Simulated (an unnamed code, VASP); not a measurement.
# BAs: VASP beside the unnamed code

Aim: how closely do two programs agree when they are given the same cell, functional and k mesh? The cell is taken from a series of runs on this material, whose earlier steps may have relaxed, scaled, displaced or heated it; both programs get it as it stands.

Method: plane waves, with VASP 6.6.1 beside it; LDA, in the unnamed code.

## 1. Set-up

The structure is cubic, space group F-43m (No. 216). Conventional cell: a = 4.719 Å, b = 4.719 Å, c = 4.719 Å, α = 90.00°, β = 90.00°, γ = 90.00°. Nearest to B lie 4 As at 2.04 Å. As has 4 B at 2.04 Å nearest. Farther neighbours are not listed.

## 2. VASP: zone-centre phonons, LDA

Second derivatives magnify differences that forces hide, and they need a tight electronic threshold.

Lines of VASP's logs that name or quote its potential files are left out.

INCAR

```
SYSTEM = BAs
PREC = Accurate
ENCUT = 500
EDIFF = 1E-08
NELM = 120
ISMEAR = 0
SIGMA = 0.01
LREAL = .FALSE.
ALGO = Normal
GGA = PW92
NBANDS = 10
LORBIT = 11
LWAVE = .FALSE.
LCHARG = .FALSE.
ISIF = 2
IBRION = 8
LEPSILON = .TRUE.
LASPH = .TRUE.
GGA_COMPAT = .FALSE.
EFERMI = MIDGAP
KPAR = 2
```

POSCAR

```
BAs
1.0
    0.0000000000      2.3596972616      2.3596972616
    2.3596972616      0.0000000000      2.3596972616
    2.3596972616      2.3596972616      0.0000000000
B As
1 1
Direct
    0.0000000000      0.0000000000      0.0000000000
    0.2500000000      0.2500000000      0.2500000000
```

KPOINTS

```
Automatic mesh
0
Gamma
8 8 8
0 0 0
```

PAW data sets: B and As (LDA family, release 64).

Started as:

```
$ mpirun -np 2 vasp_std
```

What it wrote:

```text
[banner, memory and clock lines left out]
running    2 mpi-ranks, on    1 nodes
 distrk:  each k-point on    1 cores,    2 groups
 distr:  one band on    1 cores,    1 groups

 POSCAR found type information on POSCAR B As
 POSCAR found :  2 types and       2 ions
|                                                                             |
|               ----> ADVICE to this user running VASP <----                  |
|                                                                             |
|     You enforced a specific xc type in the INCAR file but a different       |
|     [... a line on the potential file left out ...]
|     I HOPE YOU KNOW WHAT YOU ARE DOING!                                     |
|                                                                             |

 LDA part: xc-table for (Slater(with rela. corr.)+PW92), standard interpolation
 POSCAR, INCAR and KPOINTS ok, starting setup
 FFT: planning ... GRIDC
 FFT: planning ... GRID_SOFT
 FFT: planning ... GRID
 WAVECAR not read
 entering main loop
       N       E                     dE             d eps       ncg     rms          rms(c)
DAV:   1     0.985727727788E+01    0.98573E+01   -0.37001E+03   580   0.684E+02
DAV:   2    -0.131343623187E+02   -0.22992E+02   -0.21974E+02   806   0.106E+02
DAV:   3    -0.137253163375E+02   -0.59095E+00   -0.58958E+00   726   0.169E+01
DAV:   4    -0.137268732974E+02   -0.15570E-02   -0.15569E-02   708   0.889E-01
DAV:   5    -0.137268752903E+02   -0.19929E-05   -0.19928E-05   694   0.334E-02    0.528E+00
DAV:   6    -0.130269237706E+02    0.69995E+00   -0.18702E+00   632   0.605E+00    0.249E+00
DAV:   7    -0.129369181659E+02    0.90006E-01   -0.22665E-01   698   0.254E+00    0.907E-01
DAV:   8    -0.129231458571E+02    0.13772E-01   -0.25987E-02   634   0.898E-01    0.106E-01
DAV:   9    -0.129231667688E+02   -0.20912E-04   -0.75093E-04   676   0.184E-01    0.611E-02
DAV:  10    -0.129231732236E+02   -0.64548E-05   -0.86993E-05   628   0.562E-02    0.146E-02
DAV:  11    -0.129231746479E+02   -0.14244E-05   -0.17490E-06   716   0.949E-03    0.135E-02
DAV:  12    -0.129231744748E+02    0.17312E-06   -0.85279E-07   638   0.407E-03    0.294E-03
DAV:  13    -0.129231744773E+02   -0.24649E-08   -0.30955E-08   666   0.130E-03
   1 F= -.12923174E+02 E0= -.12923174E+02  d E =0.000000E+00
 Linear response reoptimize wavefunctions to high precision
DAV:   1    -0.129231744765E+02    0.75818E-09   -0.58128E-09   638   0.355E-04
DAV:   2    -0.129231744765E+02    0.11141E-10   -0.12669E-10   380   0.948E-05
 Linear response G [H, r] |phi>, progress :
  Direction:   1
       N       E                     dE             d eps       ncg     rms
RMM:   1    -0.496477113614E+02   -0.49648E+02   -0.77566E+01  1449   0.458E+01
RMM:   2    -0.372478580703E+02    0.12400E+02   -0.30337E+00   968   0.110E+01
RMM:   3    -0.372402844870E+02    0.75736E-02   -0.57873E-02  1007   0.871E-01
RMM:   4    -0.372370549740E+02    0.32295E-02   -0.37272E-03  1029   0.930E-02
RMM:   5    -0.372367389673E+02    0.31601E-03   -0.33541E-04  1025   0.107E-02
RMM:   6    -0.372367072660E+02    0.31701E-04   -0.14194E-05  1031   0.196E-03
RMM:   7    -0.372367041114E+02    0.31546E-05    0.18218E-05   935   0.821E-04
RMM:   8    -0.372367037240E+02    0.38736E-06    0.21106E-05   871   0.692E-04
RMM:   9    -0.372367037057E+02    0.18341E-07    0.21494E-05   803   0.679E-04
RMM:  10    -0.372367036095E+02    0.96174E-07    0.23357E-05   761   0.679E-04
RMM:  11    -0.372367031347E+02    0.47482E-06    0.30742E-05   701   0.679E-04
 Linear response G [H, r] |phi>, progress :
  Direction:   2
       N       E                     dE             d eps       ncg     rms
RMM:   1    -0.479561124344E+02   -0.47956E+02   -0.96097E+01  1443   0.435E+01
RMM:   2    -0.383288875580E+02    0.96272E+01   -0.19827E+00   950   0.940E+00
RMM:   3    -0.383357172463E+02   -0.68297E-02   -0.47503E-02  1007   0.698E-01
RMM:   4    -0.383326708478E+02    0.30464E-02   -0.36574E-03  1031   0.746E-02
RMM:   5    -0.383323573394E+02    0.31351E-03   -0.35287E-04  1032   0.891E-03
RMM:   6    -0.383323258479E+02    0.31491E-04   -0.35062E-05  1022   0.181E-03
RMM:   7    -0.383323227003E+02    0.31476E-05   -0.37192E-06   935   0.865E-04
RMM:   8    -0.383323223049E+02    0.39542E-06    0.77112E-07   868   0.757E-04
RMM:   9    -0.383323223044E+02    0.48290E-09    0.21789E-06   820   0.746E-04
RMM:  10    -0.383323223015E+02    0.29443E-08    0.99507E-06   754   0.746E-04
RMM:  11    -0.383323222976E+02    0.39074E-08    0.33127E-05   692   0.748E-04
 Linear response G [H, r] |phi>, progress :
  Direction:   3
       N       E                     dE             d eps       ncg     rms
RMM:   1    -0.253221221211E+02   -0.25322E+02    0.11833E+02  1362   0.426E+01
RMM:   2    -0.224220208745E+02    0.29001E+01   -0.25071E+00   941   0.963E+00
RMM:   3    -0.224061486636E+02    0.15872E-01   -0.33602E-02   992   0.885E-01
RMM:   4    -0.224057446049E+02    0.40406E-03   -0.24086E-04  1030   0.949E-02
RMM:   5    -0.224057467252E+02   -0.21203E-05   -0.31142E-06  1027   0.118E-02
RMM:   6    -0.224057470320E+02   -0.30680E-06   -0.30449E-07  1002   0.188E-03
RMM:   7    -0.224057470645E+02   -0.32536E-07   -0.83209E-07   905   0.677E-04
RMM:   8    -0.224057470488E+02    0.15766E-07   -0.14744E-06   824   0.529E-04
[...]
change of polarisation eV/A/(eV/A) component  3 :     0.199    -0.233     0.676
 dielectric tensor                  component  3 :     1.368    -1.605     5.655
 Linear response to external field, progress :
  Direction:   1
       N       E                     dE             d eps       ncg     rms          rms(c)
RMM:   1    -0.667324951180E+00   -0.66732E+00   -0.30612E+00  4240   0.296E+00
RMM:   2    -0.682950111723E+00   -0.15625E-01   -0.72571E-03  3114   0.401E-01    0.124E+00
RMM:   3    -0.668076460296E+00    0.14874E-01   -0.61079E-03  3194   0.450E-01    0.712E-01
RMM:   4    -0.688916757474E+00   -0.20840E-01   -0.79515E-03  3148   0.531E-01    0.730E-02
RMM:   5    -0.692130530949E+00   -0.32138E-02   -0.12674E-04  3249   0.720E-02    0.846E-03
RMM:   6    -0.692240866532E+00   -0.11034E-03   -0.60969E-07  3301   0.647E-03    0.449E-03
RMM:   7    -0.692300341909E+00   -0.59475E-04   -0.15385E-07  3313   0.283E-03    0.280E-04
RMM:   8    -0.692308034024E+00   -0.76921E-05    0.12872E-08  3187   0.217E-04    0.105E-04
RMM:   9    -0.692305333233E+00    0.27008E-05    0.83394E-09  3005   0.106E-04    0.221E-05
RMM:  10    -0.692305436406E+00   -0.10317E-06    0.38968E-09  1903   0.348E-05    0.389E-06
 change of polarisation eV/A/(eV/A) component  1 :     1.304     0.409     0.224
 dielectric tensor                  component  1 :     9.980     2.816     1.546
 Linear response to external field, progress :
  Direction:   2
       N       E                     dE             d eps       ncg     rms          rms(c)
RMM:   1    -0.667329042586E+00   -0.66733E+00   -0.30612E+00  4242   0.296E+00
RMM:   2    -0.682949661989E+00   -0.15621E-01   -0.72805E-03  3116   0.401E-01    0.124E+00
RMM:   3    -0.668076794656E+00    0.14873E-01   -0.61013E-03  3193   0.450E-01    0.712E-01
RMM:   4    -0.688916716306E+00   -0.20840E-01   -0.79437E-03  3147   0.530E-01    0.730E-02
RMM:   5    -0.692130353724E+00   -0.32136E-02   -0.12696E-04  3248   0.720E-02    0.846E-03
RMM:   6    -0.692240616394E+00   -0.11026E-03   -0.70560E-07  3300   0.647E-03    0.449E-03
RMM:   7    -0.692300093281E+00   -0.59477E-04   -0.19633E-07  3311   0.283E-03    0.279E-04
RMM:   8    -0.692307781325E+00   -0.76880E-05   -0.17244E-08  3197   0.217E-04    0.105E-04
RMM:   9    -0.692305079878E+00    0.27014E-05   -0.12737E-08  2999   0.106E-04    0.221E-05
RMM:  10    -0.692305184934E+00   -0.10506E-06   -0.14028E-08  1914   0.349E-05    0.412E-06
 change of polarisation eV/A/(eV/A) component  2 :     0.396     1.304     0.196
 dielectric tensor                  component  2 :     2.727     9.980     1.351
 Linear response to external field, progress :
  Direction:   3
       N       E                     dE             d eps       ncg     rms          rms(c)
RMM:   1    -0.667370800025E+00   -0.66737E+00   -0.30616E+00  4238   0.296E+00
RMM:   2    -0.682948964435E+00   -0.15578E-01   -0.72818E-03  3114   0.401E-01    0.124E+00
RMM:   3    -0.668076338805E+00    0.14873E-01   -0.61199E-03  3194   0.450E-01    0.712E-01
RMM:   4    -0.688915302386E+00   -0.20839E-01   -0.79598E-03  3148   0.531E-01    0.730E-02
RMM:   5    -0.692130650211E+00   -0.32153E-02   -0.12655E-04  3249   0.720E-02    0.847E-03
RMM:   6    -0.692240703730E+00   -0.11005E-03   -0.61966E-07  3301   0.647E-03    0.448E-03
RMM:   7    -0.692300203463E+00   -0.59500E-04   -0.15829E-07  3314   0.283E-03    0.280E-04
RMM:   8    -0.692307876569E+00   -0.76731E-05    0.14140E-08  3191   0.217E-04    0.105E-04
RMM:   9    -0.692305181465E+00    0.26951E-05    0.12783E-08  3011   0.106E-04    0.221E-05
RMM:  10    -0.692305284561E+00   -0.10310E-06    0.45851E-10  1910   0.345E-05    0.423E-06
 change of polarisation eV/A/(eV/A) component  3 :     0.306     0.327     1.304
 dielectric tensor                  component  3 :     2.110     2.251     9.980
 Linear response DOF=           2
 Linear response progress:
  Degree of freedom:   1/  2
       N       E                     dE             d eps       ncg     rms          rms(c)
RMM:   1    -0.443361242669E-01   -0.44336E-01   -0.46780E-04  4434   0.109E+00
RMM:   2    -0.413282477481E-01    0.30079E-02   -0.14075E-03  2993   0.216E-01    0.105E-01
RMM:   3    -0.413499177491E-01   -0.21670E-04   -0.32290E-04  3127   0.713E-02    0.545E-02
RMM:   4    -0.416431577227E-01   -0.29324E-03   -0.24373E-04  3044   0.659E-02    0.751E-03
RMM:   5    -0.416134544901E-01    0.29703E-04   -0.99920E-06  3241   0.704E-03    0.741E-04
RMM:   6    -0.416102582479E-01    0.31962E-05   -0.22048E-07  3242   0.572E-04    0.274E-04
RMM:   7    -0.416095928704E-01    0.66538E-06   -0.24519E-07  3312   0.262E-04    0.492E-05
RMM:   8    -0.416096637953E-01   -0.70925E-07   -0.91382E-08  3340   0.636E-05    0.142E-05
RMM:   9    -0.416096212444E-01    0.42551E-07   -0.60902E-08  3447   0.455E-05    0.166E-06
RMM:  10    -0.416096260496E-01   -0.48052E-08   -0.81498E-08  3096   0.367E-05    0.659E-07
 first order change of Fermi-energy  -0.24086E+01
 force on displaced ion       1 direction 1 : -17.551   0.000   0.000
 Born effective charge ion    1 direction 1 :  -0.644   0.000   0.000
 Linear response progress:
  Degree of freedom:   2/  2
       N       E                     dE             d eps       ncg     rms          rms(c)
RMM:   1    -0.402243079645E-01   -0.40224E-01    0.26982E-02  4484   0.115E+00
RMM:   2    -0.376255723366E-01    0.25987E-02    0.10928E-04  3038   0.215E-01    0.981E-02
RMM:   3    -0.376000409082E-01    0.25531E-04    0.20456E-04  3222   0.266E-02    0.574E-02
RMM:   4    -0.376437718018E-01   -0.43731E-04    0.16104E-04  3170   0.298E-02    0.317E-03
RMM:   5    -0.376541303388E-01   -0.10359E-04    0.16469E-05  3317   0.246E-03    0.870E-04
RMM:   6    -0.376519597295E-01    0.21706E-05    0.15595E-06  3293   0.463E-04    0.129E-04
RMM:   7    -0.376515791591E-01    0.38057E-06    0.90041E-07  3398   0.956E-05    0.493E-05
RMM:   8    -0.376515148793E-01    0.64280E-07    0.11502E-06  3382   0.540E-05    0.130E-05
RMM:   9    -0.376515411218E-01   -0.26242E-07    0.12233E-06  3351   0.441E-05    0.622E-07
RMM:  10    -0.376515469555E-01   -0.58338E-08    0.12155E-06  2618   0.405E-05    0.262E-07
RMM:  11    -0.376515518190E-01   -0.48635E-08    0.11757E-06  2153   0.405E-05    0.751E-08
 first order change of Fermi-energy   0.24089E+01
 force on displaced ion       2 direction 1 : -17.558  -0.000  -0.000
 Born effective charge ion    2 direction 1 :   0.548   0.000   0.000
 Born effective charges drift removed
 Linear response finished
```

From OUTCAR (step 2):

```text
ion  position               nearest neighbor table
   1  0.000  0.000  0.000-   2 2.04   2 2.04   2 2.04   2 2.04
   2  0.250  0.250  0.250-   1 2.04   1 2.04   1 2.04   1 2.04

  LATTYP: Found a face centered cubic cell.
 ALAT       =     4.7193945232

 Subroutine GETGRP returns: Found 24 space group operations
 (whereof 24 operations were pure point group operations)

The static configuration has the point symmetry T_d .

 Found     29 irreducible k-points:

   k-points           NKPTS =     29   k-points in BZ     NKDIM =     29   number of bands    NBANDS=     10

   dimension x,y,z NGX =    24 NGY =   24 NGZ =   24
   dimension x,y,z NGXF=    48 NGYF=   48 NGZF=   48

   ENCUT  =  500.0 eV  36.75 Ry    6.06 a.u.   6.08  6.08  6.08*2*pi/ulx,y,z

   NELECT =       8.0000    total number of electrons

 k-points in reciprocal lattice and weights: Automatic mesh
   0.00000000  0.00000000  0.00000000       0.002
   0.12500000  0.00000000  0.00000000       0.016
   0.25000000  0.00000000  0.00000000       0.016
   0.37500000  0.00000000  0.00000000       0.016
   0.50000000  0.00000000  0.00000000       0.008
   0.12500000  0.12500000  0.00000000       0.012
   0.25000000  0.12500000  0.00000000       0.047
   0.37500000  0.12500000  0.00000000       0.047
   0.50000000  0.12500000  0.00000000       0.047
[...]
-0.37500000  0.50000000  0.12500000       0.023
  -0.25000000  0.50000000  0.25000000       0.012

 average (electrostatic) potential at core
       1 -31.4842       2 -51.6212

  Total        0.3387427      0.3387427      0.3387427     -0.0000000     -0.0000000      0.0000000
  in kB       20.6529318     20.6529318     20.6529318     -0.0000000     -0.0000000      0.0000000
  external PRESSURE =      20.6529318 kB  Pullay stress =       0.0000000 kB

  energy-cutoff  :      500.00
  volume of cell :       26.28
      direct lattice vectors                 reciprocal lattice vectors
     0.000000000  2.359697262  2.359697262    -0.211891588  0.211891588  0.211891588
     2.359697262  0.000000000  2.359697262     0.211891588 -0.211891588  0.211891588
     2.359697262  2.359697262  0.000000000     0.211891588  0.211891588 -0.211891588

 POSITION                                       TOTAL-FORCE (eV/Angst)
 -----------------------------------------------------------------------------------
      0.00000      0.00000      0.00000        -0.000000     -0.000000     -0.000000
      1.17985      1.17985      1.17985         0.000000      0.000000      0.000000
 -----------------------------------------------------------------------------------
    total drift:                                0.000000      0.000000      0.000000

 MACROSCOPIC STATIC DIELECTRIC TENSOR (including local field effects in DFT)
 ------------------------------------------------------
           9.980492     0.000000    -0.000000
           0.000000     9.980492     0.000000
           0.000000     0.000000     9.980492
 ------------------------------------------------------

 PIEZOELECTRIC TENSOR (including local field effects)  for field in x, y, z        (C/m^2)
          XX          YY          ZZ          XY          YZ          ZX
  --------------------------------------------------------------------------------
  x     0.00000    -0.00000    -0.00000     0.00000     0.12911     0.00000
  y    -0.00000    -0.00000     0.00000     0.00000     0.00000     0.12911
  z     0.00000     0.00000     0.00000     0.12911     0.00000     0.00000

 BORN EFFECTIVE CHARGES (including local field effects) (in |e|, cummulative output)
 ---------------------------------------------------------------------------------
 ion    1
    1    -0.59864     0.00000     0.00000
    2     0.00000    -0.59864     0.00000
    3     0.00000     0.00000    -0.59864
 ion    2
    1     0.59864     0.00000     0.00000
    2     0.00000     0.59864    -0.00000
    3     0.00000     0.00000     0.59864

 Eigenvectors and eigenvalues of the dynamical matrix
 ----------------------------------------------------

   1 f  =   21.308222 THz   133.883510 2PiTHz  710.765791 cm-1    88.123687 meV
             X         Y         Z           dx          dy          dz
      0.000000  0.000000  0.000000     0.000000    0.934803    0.000000
      1.179849  1.179849  1.179849     0.000000   -0.355167    0.000000

   2 f  =   21.308222 THz   133.883510 2PiTHz  710.765791 cm-1    88.123687 meV
             X         Y         Z           dx          dy          dz
      0.000000  0.000000  0.000000     0.934803    0.000000    0.000000
      1.179849  1.179849  1.179849    -0.355167    0.000000    0.000000

   3 f  =   21.308222 THz   133.883510 2PiTHz  710.765791 cm-1    88.123687 meV
             X         Y         Z           dx          dy          dz
      0.000000  0.000000  0.000000     0.000000    0.000000   -0.934803
      1.179849  1.179849  1.179849    -0.000000    0.000000    0.355167

   4 f/i=    0.001382 THz     0.008684 2PiTHz    0.046100 cm-1     0.005716 meV
             X         Y         Z           dx          dy          dz
      0.000000  0.000000  0.000000     0.123645    0.258380   -0.209990
      1.179849  1.179849  1.179849     0.325435    0.680057   -0.552694

   5 f/i=    0.001382 THz     0.008684 2PiTHz    0.046100 cm-1     0.005716 meV
             X         Y         Z           dx          dy          dz
      0.000000  0.000000  0.000000     0.026174   -0.230852   -0.268638
      1.179849  1.179849  1.179849     0.068890   -0.607603   -0.707056

   6 f/i=    0.001382 THz     0.008684 2PiTHz    0.046100 cm-1     0.005716 meV
             X         Y         Z           dx          dy          dz
      0.000000  0.000000  0.000000     0.331920   -0.078046    0.099408
      1.179849  1.179849  1.179849     0.873614   -0.205418    0.261643

 MACROSCOPIC STATIC DIELECTRIC TENSOR IONIC CONTRIBUTION
 ------------------------------------------------------
           0.140578     0.000000     0.000000
           0.000000     0.140578    -0.000000
           0.000000    -0.000000     0.140578
 ------------------------------------------------------

 ELASTIC MODULI CONTR FROM IONIC RELAXATION (kBar)
 Direction    XX          YY          ZZ          XY          YZ          ZX
 --------------------------------------------------------------------------------
 XX          -0.0000      0.0000      0.0000     -0.0000      0.0000     -0.0000
 YY           0.0000     -0.0000      0.0000     -0.0000     -0.0000      0.0000
 ZZ           0.0000      0.0000     -0.0000      0.0000     -0.0000     -0.0000
 XY          -0.0000     -0.0000      0.0000   -225.0792      0.0000      0.0000
 YZ           0.0000     -0.0000     -0.0000      0.0000   -225.0792      0.0000
 ZX          -0.0000      0.0000     -0.0000      0.0000      0.0000   -225.0792
 --------------------------------------------------------------------------------

 PIEZOELECTRIC TENSOR IONIC CONTR  for field in x, y, z        (C/m^2)
          XX          YY          ZZ          XY          YZ          ZX
  --------------------------------------------------------------------------------
  x     0.00000    -0.00000    -0.00000     0.00000    -0.16738     0.00000
  y    -0.00000     0.00000    -0.00000     0.00000     0.00000    -0.16738
  z    -0.00000    -0.00000     0.00000    -0.16738     0.00000     0.00000
```

(Continued in part 2 of 2.)

[Lines on the potential files, build, host, timing and source positions are cut from VASP's logs without a mark.]

[Logs are printed without paths, hosts, clocks, repeated set-up lines and the standing remarks that a program may print on its own settings, such as how far it seeks lower states.]

[Hosts, paths, dates, database ids (printed as entryN), source tags and the programs' standing remarks are cut or masked in the printed files.]

[VASP runs that did not converge can be left out without a line of their own.]
